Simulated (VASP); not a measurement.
# YS in VASP: further runs, part 3 of 3

VASP 6.6.1.

### 4 Single point, PBEsol

This run uses another cell than the first one, of 20.65 Å³/atom.

INCAR reads:

```
  ALGO = Normal
  EDIFF = 1E-6
  ENCUT = 500
  GGA = PS
  GGA_COMPAT = F
  ISIF = 2
  ISMEAR = 0
  LASPH = T
  LCHARG = F
  LREAL = F
  LWAVE = F
  NBANDS = 16
  NELM = 120
  PREC = Accurate
  SIGMA = 0.02
```

KPOINTS reads:

```
k-points
0
Gamma
  12 12 12
```

POSCAR reads:

```
YS
1.0
    0.0000000000      2.7436500000      2.7436500000
    2.7436500000      0.0000000000      2.7436500000
    2.7436500000      2.7436500000      0.0000000000
Y S
1 1
Direct
    0.5182238988      0.5182238988      0.4817761012
    0.0000000000      0.0000000000      0.0000000000
```

Potentials or basis: VASP PAW PBE potentials, release 64 (Y_sv, S).

Started as:

```console
> cat potpaw_PBE.64/Y_sv/POTCAR potpaw_PBE.64/S/POTCAR > POTCAR
> mpirun -np 1 vasp_std > vasp.out
```

OUTCAR:

```text
EDIFF = 1E-6
   ENCUT = 500
   GGA = PS
   ISIF = 2
   ISMEAR = 0
   LASPH = T
   LREAL = F
   NELM = 120
   PREC = Accurate

 ion  position               nearest neighbor table
   1  0.518  0.518  0.482-   2 2.64   2 2.75   2 2.75   2 2.75   2 2.75   2 2.84
   2  0.000  0.000  0.000-   1 2.64   1 2.75   1 2.75   1 2.75   1 2.75   1 2.84

  LATTYP: Found a face centered cubic cell.
 ALAT       =     5.4873000000

  Lattice vectors:

 A1 = (   0.0000000000,   2.7436500000,   2.7436500000)
 A2 = (   2.7436500000,   0.0000000000,   2.7436500000)
 A3 = (   2.7436500000,   2.7436500000,   0.0000000000)

Analysis of symmetry for initial positions (statically):
=====================================================================
 Subroutine PRICEL returns:
 Original cell was already a primitive cell.

 Routine SETGRP: Setting up the symmetry group for a
 face centered cubic supercell.

 Subroutine GETGRP returns: Found  8 space group operations
 (whereof  8 operations were pure point group operations)
 out of a pool of 48 trial point group operations.

The static configuration has the point symmetry C_4v.

Analysis of symmetry for dynamics (positions and initial velocities):
=====================================================================
 Subroutine PRICEL returns:
 Original cell was already a primitive cell.

 Routine SETGRP: Setting up the symmetry group for a
 face centered cubic supercell.

 Subroutine GETGRP returns: Found  8 space group operations
 (whereof  8 operations were pure point group operations)
 out of a pool of 48 trial point group operations.

The dynamic configuration has the point symmetry C_4v.

 Subroutine INISYM returns: Found  8 space group operations
 (whereof  8 operations are pure point group operations),
 and found     1 'primitive' translations

----------------------------------------------------------------------------------------

                                     Primitive cell

  volume of cell :      41.3063

  direct lattice vectors                    reciprocal lattice vectors
     0.000000000  2.743650000  2.743650000    -0.182238988  0.182238988  0.182238988
     2.743650000  0.000000000  2.743650000     0.182238988 -0.182238988  0.182238988
     2.743650000  2.743650000  0.000000000     0.182238988  0.182238988 -0.182238988

  length of vectors
     3.880107040  3.880107040  3.880107040     0.315647187  0.315647187  0.315647187

  position of ions in fractional coordinates (direct lattice)
     0.518223899  0.518223899  0.481776101
     0.000000000  0.000000000  0.000000000

  ion indices of the primitive-cell ions
   primitive index   ion index
                 1           1
                 2           2

----------------------------------------------------------------------------------------

 KPOINTS: k-points

Automatic generation of k-mesh.
 Grid dimensions read from file:
 generate k-points for:   12   12   12

 Generating k-lattice:

  Cartesian coordinates                     Fractional coordinates (reciprocal lattice)
    -0.015186582  0.015186582  0.015186582     0.083333333  0.000000000  0.000000000
     0.015186582 -0.015186582  0.015186582     0.000000000  0.083333333  0.000000000
     0.015186582  0.015186582 -0.015186582     0.000000000  0.000000000  0.083333333

  Length of vectors
     0.026303932  0.026303932  0.026303932

  Shift w.r.t. Gamma in fractional coordinates (k-lattice)
     0.000000000  0.000000000  0.000000000

 Subroutine IBZKPT returns following result:
 ===========================================

 Found    163 irreducible k-points:

 Following reciprocal coordinates:
            Coordinates               Weight
  0.000000  0.000000  0.000000      1.000000
  0.083333  0.000000  0.000000      8.000000
  0.166667  0.000000  0.000000      8.000000
  0.250000  0.000000  0.000000      8.000000
  0.333333  0.000000  0.000000      8.000000
  0.416667  0.000000  0.000000      8.000000
[... 16 lines left out ...]
  0.000000 -0.333333  0.083333     16.000000
 -0.250000  0.083333  0.000000      8.000000
 [... further k-points ...]
   k-points           NKPTS =    163   k-points in BZ     NKDIM =    163   number of bands    NBANDS=     16
   number of dos      NEDOS =    301   number of ions     NIONS =      2
   total plane-waves  NPLWV =  21952
   dimension x,y,z NGX =    28 NGY =   28 NGZ =   28
   dimension x,y,z NGXF=    56 NGYF=   56 NGZF=   56
   ions per type =               1   1
   NGX,Y,Z   is equivalent  to a cutoff of  12.00, 12.00, 12.00 a.u.
   NGXF,Y,Z  is equivalent  to a cutoff of  23.99, 23.99, 23.99 a.u.
 SYSTEM =  unknown system
   PREC   = accura    normal or accurate (medium, high low for compatibility)
   ISTART =      0    job   : 0-new  1-cont  2-samecut
   ICHARG =      2    charge: 1-file 2-atom 10-const
   ISPIN  =      1    spin polarized calculation?
   LNONCOLLINEAR =      F non collinear calculations
   LSORBIT =      F    spin-orbit coupling
   LASPH  =      T    aspherical Exc in radial PAW
   ENCUT  =  500.0 eV  36.75 Ry    6.06 a.u.   7.07  7.07  7.07*2*pi/ulx,y,z
   NELM   =    120;   NELMIN=  2; NELMDL= -5     # of ELM steps
   EDIFF  = 0.1E-05   stopping-criterion for ELM
   LREAL  =      F    real-space projection
   EDIFFG = 0.1E-04   stopping-criterion for IOM
   NSW    =      0    number of steps for IOM
   IBRION =     -1    ionic relax: 0-MD 1-quasi-New 2-CG
   NFREE  =      0    steps in history (QN), initial steepest desc. (CG)
   ISIF   =      2    stress and relaxation
   ISYM   =      2    0-nonsym 1-usesym 2-fastsym
   POTIM  = 0.5000    time-step for ionic-motion
   TEBEG  =    0.0;   TEEND  =   0.0 temperature during run
   PSTRESS=    0.0 pullay stress
   NELECT =      17.0000    total number of electrons
   NUPDOWN=      -1.0000    fix difference up-down
   EMIN   =  10.00;   EMAX   =-10.00  energy-range for DOS
   EFERMI =   0.00;   METHOD = LEGACY
   ISMEAR =     0;   SIGMA  =   0.02  broadening in eV -4-tet -1-fermi 0-gaus
   EFERMI_NEDOS =   21; number of points for ismear=-14 and -15
   IALGO  =     38    algorithm
   IMIX   =      4    mixing-type and parameters
     AMIX     =   0.40;   BMIX     =  1.00
     AMIX_MAG =   1.60;   BMIX_MAG =  1.00
  volume/ion in A,a.u.               =      20.65       139.37
  Fermi-wavevector in a.u.,A,eV,Ry     =   1.217734  2.301184 20.175754  1.482876
  Thomas-Fermi vector in A             =   2.353044
   LORBIT       =      0    0 simple, 1 ext, 2 COOP (PROOUT), +10 PAW based schemes
   GGA     = PS    functional components
   LHFCALC =     F    Hartree Fock is set to
   AEXX    =    0.0000 exact exchange contribution
   IVDW    =     0    specifies the selected vdW correction
   LEPSILON=     F    determine dielectric tensor
   LRPA    =     F    only Hartree local field effects (RPA)
 non-spin polarized calculation
 Gauss-broadening in eV      SIGMA  =   0.02
  energy-cutoff  :      500.00
  volume of cell :       41.31
 maximum number of plane-waves:      1067
   NGX = 15   NGY = 15   NGZ = 15

 number of electron      16.9999999 magnetization

 Free energy of the ion-electron system (eV)
  ---------------------------------------------------
  ext. energy  EPLUGINS =         0.00000000
  ---------------------------------------------------
  free energy    TOTEN  =       -15.43937975 eV

  energy without entropy =      -15.43922049  energy(sigma->0) =      -15.43930012

 E-fermi :   6.7528     XC(G=0): -10.6820

 val. band max:        6.7407910847   @ k =  -0.1667   0.2500   0.0833
 cond. band min:       6.7567719250   @ k =  -0.0833   0.0833   0.0000
 fundamental gap:      0.0159808403
 Fermi energy:         6.7528185262

 k-point     1 :       0.0000    0.0000    0.0000
  band No.  band energies     occupation
      1     -36.5082      2.00000
      2     -16.4769      2.00000
      3     -16.4665      2.00000
      4     -16.4665      2.00000
      5      -8.3586      2.00000
      6       3.2924      2.00000
[... 8 lines left out ...]
     15      13.4582      0.00000
     16      19.3461      0.00000

 k-point     2 :       0.0833    0.0000    0.0000
  band No.  band energies     occupation
      1     -36.5061      2.00000
      2     -16.5039      2.00000
      3     -16.4743      2.00000
      4     -16.4688      2.00000
      5      -8.2777      2.00000
      6       2.8642      2.00000
[... 8 lines left out ...]
     15      13.7877      0.00000
     16      18.6279      0.00000
[... 387 lines left out ...]
      5      -7.3039      2.00000
      6       0.1492      2.00000
[... 8 lines left out ...]
     15      14.3808      0.00000
     16      14.7174      0.00000

 k-point    24 :      -0.2500    0.0833    0.0000
  band No.  band energies     occupation
      1     -36.4893      2.00000
      2     -16.7401      2.00000
      3     -16.5197      2.00000
      4     -16.4803      2.00000
      5      -7.5996      2.00000
      6       0.7654      2.00000
[... 8 lines left out ...]
     15      14.7711      0.00000
     16      15.4282      0.00000

 [... further k-points ...]
[... 5 lines left out ...]
  --------------------------------------------------------------------------------------
  -------------------------------------------------------------------------------------
  Total       -0.4312709     -0.4312709     -0.0366215      0.0000000      0.0000000     -0.0000000
  in kB      -16.7280233    -16.7280233     -1.4204652      0.0000000      0.0000000     -0.0000000
  external PRESSURE =     -11.6255039 kB  Pullay stress =       0.0000000 kB

 VOLUME and BASIS-vectors are now :
 -----------------------------------------------------------------------------
  energy-cutoff  :      500.00
  volume of cell :       41.31
      direct lattice vectors                 reciprocal lattice vectors
     0.000000000  2.743650000  2.743650000    -0.182238988  0.182238988  0.182238988
     2.743650000  0.000000000  2.743650000     0.182238988 -0.182238988  0.182238988
     2.743650000  2.743650000  0.000000000     0.182238988  0.182238988 -0.182238988

 POSITION                                       TOTAL-FORCE (eV/Angst)
 -----------------------------------------------------------------------------------
      2.74365      2.74365      2.84365         0.000000      0.000000     -0.751587
      0.00000      0.00000      0.00000         0.000000      0.000000      0.751587
 -----------------------------------------------------------------------------------
    total drift:                                0.000000      0.000000      0.000028

  FREE ENERGIE OF THE ION-ELECTRON SYSTEM (eV)
  ---------------------------------------------------
  free  energy   TOTEN  =       -15.4393797539 eV

  energy  without entropy=      -15.4392204938  energy(sigma->0) =      -15.43930012
```

stdout:

```text
POSCAR found type information on POSCAR Y S
 POSCAR found :  2 types and       2 ions
 scaLAPACK will be used
 -----------------------------------------------------------------------------
|                                                                             |
|                                                                             |
|     You enforced a specific xc type in the INCAR file but a different       |
|     I HOPE YOU KNOW WHAT YOU ARE DOING!                                     |
|                                                                             |
 -----------------------------------------------------------------------------

 LDA part: xc-table for (Slater+PW92), standard interpolation
 POSCAR, INCAR and KPOINTS ok, starting setup
 FFT: planning ... GRIDC
 FFT: planning ... GRID_SOFT
 FFT: planning ... GRID
 WAVECAR not read
 entering main loop
```

Run time: 90 s. Hardware: 1 thread of Intel Xeon (Emerald Rapids), shared host; peak memory 0.25 GiB.

What came out:

- Free energy: -15.4394 eV
- Pressure: -1.2 GPa
- Largest force: 0.752 eV/Å
- Band gap on the k mesh: zero (an odd number of electrons rules out a gap without spin polarisation)

Forces in eV/Å, atoms in the order of the input:
```
Y    0.000  0.000 -0.752
S    0.000  0.000  0.752
```

Stress tensor (GPa, compression positive):
```
-1.67  0.00  0.00
 0.00 -1.67  0.00
 0.00  0.00 -0.14
```

Levels at points of the mesh, in eV from the Fermi level:
```tsv
k point	band 7	band 8	band 9	band 10	band 11	band 12
(0.00, 0.00, 0.00)	-3.45	-3.45	-0.20	-0.15	-0.15	0.65
(0.50, 0.00, 0.00)	-5.27	-5.26	1.93	2.67	2.78	2.80
(0.50, 0.50, 0.00)	-4.12	-4.12	-2.38	1.91	3.14	3.82
(0.00, 0.50, 0.50)	-4.21	-4.12	-2.27	1.92	3.14	3.82
```

Caveat: the PAW data sets were made with another functional, which shifts forces and pressure a little; an odd number of electrons without spin polarisation forces a metal; a magnetic or distorted state may lie lower.

### 5 Overview

```tsv
cell	gap on the mesh (eV)	pressure (GPa)
a = 3.956 Å, angles 60.0°, 2 atoms, atomic positions A	none	-6.6
a = 3.841 Å, angles 60.0°, 2 atoms, atomic positions A	none	1.5
a = 3.880 Å, angles 60.0°, 2 atoms, atomic positions B	none	-1.2
```

Alike in all rows: task single point; level PBEsol; potentials or basis VASP PAW PBE potentials, release 64 (Y_sv, S); no spin polarisation; k mesh 12 × 12 × 12; cutoff (eV) 500; smearing gaussian 0.02 eV.

Caveats: the PAW data sets were made with another functional, which shifts forces and pressure a little; an odd number of electrons without spin polarisation forces a metal; a magnetic or distorted state may lie lower; the cell stands under tension (at least some runs).

Total energies depend on the potentials used, so only differences within one code and one set of settings carry meaning.

The gap in the log of VASP goes by the Fermi energy; the results here count the filled bands.